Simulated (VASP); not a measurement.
Set up this calculation in VASP 6.6.1, as the native input.

| Property | Result |
| --- | --- |
| Task | single point |
| Functional | PBE |
| Potentials or basis | VASP PAW PBE potentials, release 64 (Cl, In_d, O) |
| Cutoff | 520 eV |
| k mesh | 8 × 7 × 1 |
| Occupations | fermi-dirac, width 0.05 eV |
| Spin | no spin polarisation |
| Dipole correction | yes |
| Further INCAR settings | ALGO = Normal; EDIFF = 1e-07; NBANDS = 64 |

The structure of InClO lies in POSCAR:

```
InClO
1.0
    3.5480108900      0.0000000000      0.0000000000
    0.0000000000      4.1000103300      0.0000000000
    0.0000000000      0.0000000000     29.0021375083
Cl In O
4 4 4
Direct
    0.0000000000      0.5000000000      0.2586016289
    0.5000000000      0.0000000000      0.4515656687
    0.0000000000      0.5000000000      0.5484343313
    0.5000000000      0.0000000000      0.7413983711
    0.5000000000      0.5000000000      0.3207422008
    0.0000000000      0.0000000000      0.3894250968
    0.5000000000      0.5000000000      0.6105749032
    0.0000000000      0.0000000000      0.6792577992
    0.5000000000      0.0000000000      0.3421767725
    0.0000000000      0.5000000000      0.3679905251
    0.5000000000      0.0000000000      0.6320094749
    0.0000000000      0.5000000000      0.6578232275
```

The cell isn't the ideal one: the (0 0 1) slab of InClO, cut from the database cell, not relaxed.

The input as run:

INCAR

```
SYSTEM = InClO
PREC = Accurate
ENCUT = 520
EDIFF = 1E-7
ISMEAR = -1
SIGMA = 0.05
LREAL = .FALSE.
LASPH = .TRUE.
NELM = 80
ALGO = Normal
ISIF = 2
LWAVE = .FALSE.
LCHARG = .FALSE.
LDIPOL = .TRUE.
IDIPOL = 3
DIPOL = 0.5 0.5 0.500
GGA = PE
NBANDS = 64
```

KPOINTS

```
Automatic mesh
0
G
  8 7 1
  0 0 0
```

Potentials or basis: VASP PAW PBE potentials, release 64 (Cl, In_d, O).

Run with:

```sh
$ cat potpaw_PBE.64/Cl/POTCAR potpaw_PBE.64/In_d/POTCAR potpaw_PBE.64/O/POTCAR > POTCAR
$ mpirun -np 1 vasp_std > vasp.out
```

Results of the run:

```yaml
Largest_force: 0.270 eV/Å
Band_gap_on_the_k_mesh: 2.66 eV, indirect (least direct gap 2.89 eV)
```

Caveat: spin-orbit coupling is left out, which moves the levels of the heavy elements.

Run time: 11 min on 1 thread of Intel(R) Xeon(R) 6975P-C (Granite Rapids), with other jobs on the host, peak memory 0.66 GiB.
